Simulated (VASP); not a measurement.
# La3Zn (Pm-3m) in VASP: a series of runs, part 2 of 2

VASP 6.6.1. The steps go on from the part before.

## 5. Single point, PBEsol

This run uses another cell than the first one, of 27.20 Å³/atom.

INCAR reads:

```
SYSTEM = La3Zn
PREC = Accurate ; ENCUT = 520
EDIFF = 1E-6 ; ISMEAR = 1
SIGMA = 0.1 ; LREAL = .FALSE.
LASPH = .TRUE. ; NELM = 80
ALGO = Normal ; ISIF = 2
LWAVE = .FALSE. ; LCHARG = .FALSE.
GGA = PS ; NBANDS = 30
```

KPOINTS reads:

```
Automatic mesh
0
G
  5 5 5
  0 0 0
```

POSCAR reads:

```
La3Zn
1.0
    4.7739025004      0.0000000000      0.0000000000
    0.0000000000      4.7739025004      0.0000000000
    0.0000000000      0.0000000000      4.7739025004
La Zn
3 1
Direct
    0.0000000000      0.5000000000      0.5000000000
    0.5000000000      0.0000000000      0.5000000000
    0.5000000000      0.5000000000      0.0000000000
    0.0000000000      0.0000000000      0.0000000000
```

Potentials or basis: VASP PAW PBE potentials, release 64 (La, Zn).

Run with:

```sh
$ cat potpaw_PBE.64/La/POTCAR potpaw_PBE.64/Zn/POTCAR > POTCAR
$ mpirun -np 1 vasp_std > vasp.out
```

OUTCAR:

```text
SYSTEM = La3Zn
   PREC = Accurate
   ENCUT = 520
   EDIFF = 1E-6
   ISMEAR = 1
   LREAL = .FALSE.
   LASPH = .TRUE.
   NELM = 80
   ISIF = 2
   GGA = PS

 ion  position               nearest neighbor table
   1  0.000  0.500  0.500-   2 3.38   3 3.38   3 3.38   2 3.38   2 3.38   3 3.38   3 3.38   2 3.38

   2  0.500  0.000  0.500-   1 3.38   3 3.38   3 3.38   1 3.38   3 3.38   3 3.38   1 3.38   1 3.38

   3  0.500  0.500  0.000-   1 3.38   2 3.38   1 3.38   2 3.38   2 3.38   2 3.38   1 3.38   1 3.38

   4  0.000  0.000  0.000-

  LATTYP: Found a simple cubic cell.
 ALAT       =     4.7739025004

  Lattice vectors:

 A1 = (   4.7739025004,   0.0000000000,   0.0000000000)
 A2 = (   0.0000000000,   4.7739025004,   0.0000000000)
 A3 = (   0.0000000000,   0.0000000000,   4.7739025004)

Analysis of symmetry for initial positions (statically):
=====================================================================
 Subroutine PRICEL returns:
 Original cell was already a primitive cell.

 Routine SETGRP: Setting up the symmetry group for a
 simple cubic supercell.

 Subroutine GETGRP returns: Found 48 space group operations
 (whereof 48 operations were pure point group operations)
 out of a pool of 48 trial point group operations.

The static configuration has the point symmetry O_h .

Analysis of symmetry for dynamics (positions and initial velocities):
=====================================================================
 Subroutine PRICEL returns:
 Original cell was already a primitive cell.

 Routine SETGRP: Setting up the symmetry group for a
 simple cubic supercell.

 Subroutine GETGRP returns: Found 48 space group operations
 (whereof 48 operations were pure point group operations)
 out of a pool of 48 trial point group operations.

The dynamic configuration has the point symmetry O_h .

 Subroutine INISYM returns: Found 48 space group operations
 (whereof 48 operations are pure point group operations),
 and found     1 'primitive' translations

----------------------------------------------------------------------------------------

                                     Primitive cell

  volume of cell :     108.7979

  direct lattice vectors                    reciprocal lattice vectors
     4.773902500  0.000000000  0.000000000     0.209472229  0.000000000  0.000000000
     0.000000000  4.773902500  0.000000000     0.000000000  0.209472229  0.000000000
     0.000000000  0.000000000  4.773902500     0.000000000  0.000000000  0.209472229

  length of vectors
     4.773902500  4.773902500  4.773902500     0.209472229  0.209472229  0.209472229

  position of ions in fractional coordinates (direct lattice)
     0.000000000  0.500000000  0.500000000
     0.500000000  0.000000000  0.500000000
     0.500000000  0.500000000  0.000000000
     0.000000000  0.000000000  0.000000000

  ion indices of the primitive-cell ions
   primitive index   ion index
                 1           1
                 2           2
                 3           3
                 4           4

----------------------------------------------------------------------------------------

 KPOINTS: Automatic mesh

Automatic generation of k-mesh.
 Grid dimensions read from file:
 generate k-points for:    5    5    5

 Generating k-lattice:

  Cartesian coordinates                     Fractional coordinates (reciprocal lattice)
     0.041894446  0.000000000  0.000000000     0.200000000  0.000000000  0.000000000
     0.000000000  0.041894446  0.000000000     0.000000000  0.200000000  0.000000000
     0.000000000  0.000000000  0.041894446     0.000000000  0.000000000  0.200000000

  Length of vectors
     0.041894446  0.041894446  0.041894446

  Shift w.r.t. Gamma in fractional coordinates (k-lattice)
     0.000000000  0.000000000  0.000000000

 Subroutine IBZKPT returns following result:
 ===========================================

 Found     10 irreducible k-points:

 Following reciprocal coordinates:
            Coordinates               Weight
  0.000000  0.000000  0.000000      1.000000
  0.200000  0.000000  0.000000      6.000000
  0.400000  0.000000  0.000000      6.000000
  0.200000  0.200000  0.000000     12.000000
  0.400000  0.200000  0.000000     24.000000
  0.400000  0.400000  0.000000     12.000000
  0.200000  0.200000  0.200000      8.000000
  0.400000  0.200000  0.200000     24.000000
  0.400000  0.400000  0.200000     24.000000
  0.400000  0.400000  0.400000      8.000000
   k-points           NKPTS =     10   k-points in BZ     NKDIM =     10   number of bands    NBANDS=     30
   number of dos      NEDOS =    301   number of ions     NIONS =      4
   total plane-waves  NPLWV =  46656
   dimension x,y,z NGX =    36 NGY =   36 NGZ =   36
   dimension x,y,z NGXF=    72 NGYF=   72 NGZF=   72
   ions per type =               3   1
   NGX,Y,Z   is equivalent  to a cutoff of  12.54, 12.54, 12.54 a.u.
   NGXF,Y,Z  is equivalent  to a cutoff of  25.07, 25.07, 25.07 a.u.
 SYSTEM =  La3Zn
   PREC   = accura    normal or accurate (medium, high low for compatibility)
   ISTART =      0    job   : 0-new  1-cont  2-samecut
   ICHARG =      2    charge: 1-file 2-atom 10-const
   ISPIN  =      1    spin polarized calculation?
   LNONCOLLINEAR =      F non collinear calculations
   LSORBIT =      F    spin-orbit coupling
   LASPH  =      T    aspherical Exc in radial PAW
   ENCUT  =  520.0 eV  38.22 Ry    6.18 a.u.   8.88  8.88  8.88*2*pi/ulx,y,z
   NELM   =     80;   NELMIN=  2; NELMDL= -5     # of ELM steps
   EDIFF  = 0.1E-05   stopping-criterion for ELM
   LREAL  =      F    real-space projection
   EDIFFG = 0.1E-04   stopping-criterion for IOM
   NSW    =      0    number of steps for IOM
   IBRION =     -1    ionic relax: 0-MD 1-quasi-New 2-CG
   NFREE  =      0    steps in history (QN), initial steepest desc. (CG)
   ISIF   =      2    stress and relaxation
   ISYM   =      2    0-nonsym 1-usesym 2-fastsym
   POTIM  = 0.5000    time-step for ionic-motion
   TEBEG  =    0.0;   TEEND  =   0.0 temperature during run
   PSTRESS=    0.0 pullay stress
   NELECT =      45.0000    total number of electrons
   NUPDOWN=      -1.0000    fix difference up-down
   EMIN   =  10.00;   EMAX   =-10.00  energy-range for DOS
   EFERMI =   0.00;   METHOD = LEGACY
   ISMEAR =     1;   SIGMA  =   0.10  broadening in eV -4-tet -1-fermi 0-gaus
   EFERMI_NEDOS =   21; number of points for ismear=-14 and -15
   IALGO  =     38    algorithm
   IMIX   =      4    mixing-type and parameters
     AMIX     =   0.40;   BMIX     =  1.00
     AMIX_MAG =   1.60;   BMIX_MAG =  1.00
  volume/ion in A,a.u.               =      27.20       183.55
  Fermi-wavevector in a.u.,A,eV,Ry     =   1.219754  2.305000 20.242734  1.487799
  Thomas-Fermi vector in A             =   2.354995
   LORBIT       =      0    0 simple, 1 ext, 2 COOP (PROOUT), +10 PAW based schemes
   GGA     = PS    functional components
   LHFCALC =     F    Hartree Fock is set to
   AEXX    =    0.0000 exact exchange contribution
   IVDW    =     0    specifies the selected vdW correction
   LEPSILON=     F    determine dielectric tensor
   LRPA    =     F    only Hartree local field effects (RPA)
 non-spin polarized calculation
 Methfessel and Paxton  Order N= 1 SIGMA  =   0.10
  energy-cutoff  :      520.00
  volume of cell :      108.80
 maximum number of plane-waves:      2945
 NGX is ok and might be reduce to    36
   NGX = 17   NGY = 17   NGZ = 17

 number of electron      45.0000027 magnetization

 Free energy of the ion-electron system (eV)
  ---------------------------------------------------
  ext. energy  EPLUGINS =         0.00000000
  ---------------------------------------------------
  free energy    TOTEN  =       -17.85012322 eV

  energy without entropy =      -17.85396394  energy(sigma->0) =      -17.85140346

 E-fermi :   8.4708     XC(G=0): -10.5927

 val. band max:        8.3667210090   @ k =   0.4000   0.4000   0.2000
 cond. band min:       8.4756383755   @ k =   0.4000   0.4000   0.2000
 fundamental gap:      0.1089173666
 Fermi energy:         8.4708187293

 k-point     1 :       0.0000    0.0000    0.0000
  band No.  band energies     occupation
      1     -24.3349      2.00000
      2     -23.7191      2.00000
      3     -23.7191      2.00000
      4      -8.8569      2.00000
      5      -8.8569      2.00000
      6      -8.8569      2.00000
[... 319 lines left out ...]
     29      10.1563     -0.00000
     30      10.4963      0.00000

------------------------ aborting loop because EDIFF is reached ----------------------------------------

  FORCE on cell =-STRESS in cart. coord.  units (eV):
  Direction    XX          YY          ZZ          XY          YZ          ZX
  --------------------------------------------------------------------------------------
  -------------------------------------------------------------------------------------
  Total        1.4931895      1.4931895      1.4931895     -0.0000000     -0.0000000      0.0000000
  in kB       21.9889700     21.9889700     21.9889700     -0.0000000     -0.0000000      0.0000000
  external PRESSURE =      21.9889700 kB  Pullay stress =       0.0000000 kB

 VOLUME and BASIS-vectors are now :
 -----------------------------------------------------------------------------
  energy-cutoff  :      520.00
  volume of cell :      108.80
      direct lattice vectors                 reciprocal lattice vectors
     4.773902500  0.000000000  0.000000000     0.209472229  0.000000000  0.000000000
     0.000000000  4.773902500  0.000000000     0.000000000  0.209472229  0.000000000
     0.000000000  0.000000000  4.773902500     0.000000000  0.000000000  0.209472229

 POSITION                                       TOTAL-FORCE (eV/Angst)
 -----------------------------------------------------------------------------------
      0.00000      2.38695      2.38695         0.000000      0.000000      0.000000
      2.38695      0.00000      2.38695         0.000000      0.000000      0.000000
      2.38695      2.38695      0.00000         0.000000      0.000000      0.000000
      0.00000      0.00000      0.00000         0.000000      0.000000      0.000000
 -----------------------------------------------------------------------------------
    total drift:                                0.000000      0.000000      0.000000

  FREE ENERGIE OF THE ION-ELECTRON SYSTEM (eV)
  ---------------------------------------------------
  free  energy   TOTEN  =       -17.8501232244 eV

  energy  without entropy=      -17.8539639436  energy(sigma->0) =      -17.85140346
```

OSZICAR:

```text
N       E                     dE             d eps       ncg     rms          rms(c)
DAV:   1     0.509753983338E+03    0.50975E+03   -0.16170E+04   608   0.224E+03
DAV:   2     0.100692354719E+03   -0.40906E+03   -0.39590E+03   888   0.410E+02
DAV:   3    -0.485011165374E+01   -0.10554E+03   -0.10344E+03   958   0.240E+02
DAV:   4    -0.169663603460E+02   -0.12116E+02   -0.11465E+02  1120   0.823E+01
DAV:   5    -0.187560833055E+02   -0.17897E+01   -0.17259E+01  1192   0.308E+01    0.708E+00
DAV:   6    -0.178000691932E+02    0.95601E+00   -0.93748E+00   896   0.317E+01    0.416E+00
DAV:   7    -0.178646846601E+02   -0.64615E-01   -0.23962E+00  1104   0.146E+01    0.177E+00
DAV:   8    -0.178547245852E+02    0.99601E-02   -0.15685E-01  1184   0.281E+00    0.913E-01
DAV:   9    -0.178498270598E+02    0.48975E-02   -0.19031E-02  1152   0.885E-01    0.279E-01
DAV:  10    -0.178498392427E+02   -0.12183E-04   -0.48955E-03  1040   0.530E-01    0.848E-02
DAV:  11    -0.178499946810E+02   -0.15544E-03   -0.97161E-04  1184   0.245E-01    0.630E-02
DAV:  12    -0.178501135496E+02   -0.11887E-03   -0.85901E-04   976   0.208E-01    0.206E-02
DAV:  13    -0.178501143867E+02   -0.83711E-06   -0.11258E-04  1176   0.847E-02    0.119E-02
DAV:  14    -0.178501233832E+02   -0.89965E-05   -0.94072E-05   984   0.609E-02    0.905E-03
DAV:  15    -0.178501225814E+02    0.80176E-06   -0.14453E-05   912   0.315E-02    0.478E-03
DAV:  16    -0.178501232244E+02   -0.64294E-06   -0.27216E-06   752   0.151E-02
   1 F= -.17850123E+02 E0= -.17851403E+02  d E =0.384072E-02
```

stdout:

```text
POSCAR found type information on POSCAR LaZn
 POSCAR found :  2 types and       4 ions
 scaLAPACK will be used
 -----------------------------------------------------------------------------
|                                                                             |
|                                                                             |
|     You enforced a specific xc type in the INCAR file but a different       |
|     I HOPE YOU KNOW WHAT YOU ARE DOING!                                     |
|                                                                             |
 -----------------------------------------------------------------------------

 LDA part: xc-table for (Slater+PW92), standard interpolation
 POSCAR, INCAR and KPOINTS ok, starting setup
 FFT: planning ... GRIDC
 FFT: planning ... GRID_SOFT
 FFT: planning ... GRID
 WAVECAR not read
 entering main loop
```

Run time: 74 s. Hardware: 1 thread of Intel Xeon 8259CL, shared host; peak memory 0.22 GiB.

What came out:

```yaml
Free_energy: -17.8501 eV
Pressure: 2.2 GPa
Band_gap_on_the_k_mesh: zero (an odd number of electrons rules out a gap without spin polarisation)
```

Caveat: the PAW data sets were made with another functional, which shifts forces and pressure a little; spin-orbit coupling is left out, which moves the levels of the heavy elements.

## 6. The runs side by side

| cell | gap on the mesh (eV) | pressure (GPa) |
| --- | --- | --- |
| a = 4.612 Å, 4 atoms | none | 8.2 |
| a = 4.660 Å, 4 atoms | none | 6.2 |
| a = 4.713 Å, 4 atoms | none | 4.2 |
| a = 4.774 Å, 4 atoms | none | 2.2 |

Alike in all rows: task single point; level PBEsol; potentials or basis VASP PAW PBE potentials, release 64 (La, Zn); no spin polarisation; k mesh 5 × 5 × 5; cutoff (eV) 520; smearing methfessel-paxton 0.1 eV.

Caveats: the PAW data sets were made with another functional, which shifts forces and pressure a little; spin-orbit coupling is left out, which moves the levels of the heavy elements; the cell stands under pressure (at least some runs).

Total energies depend on the potentials used, so only differences within one code and one set of settings carry meaning.

The gap in the log of VASP goes by the Fermi energy; the results here count the filled bands.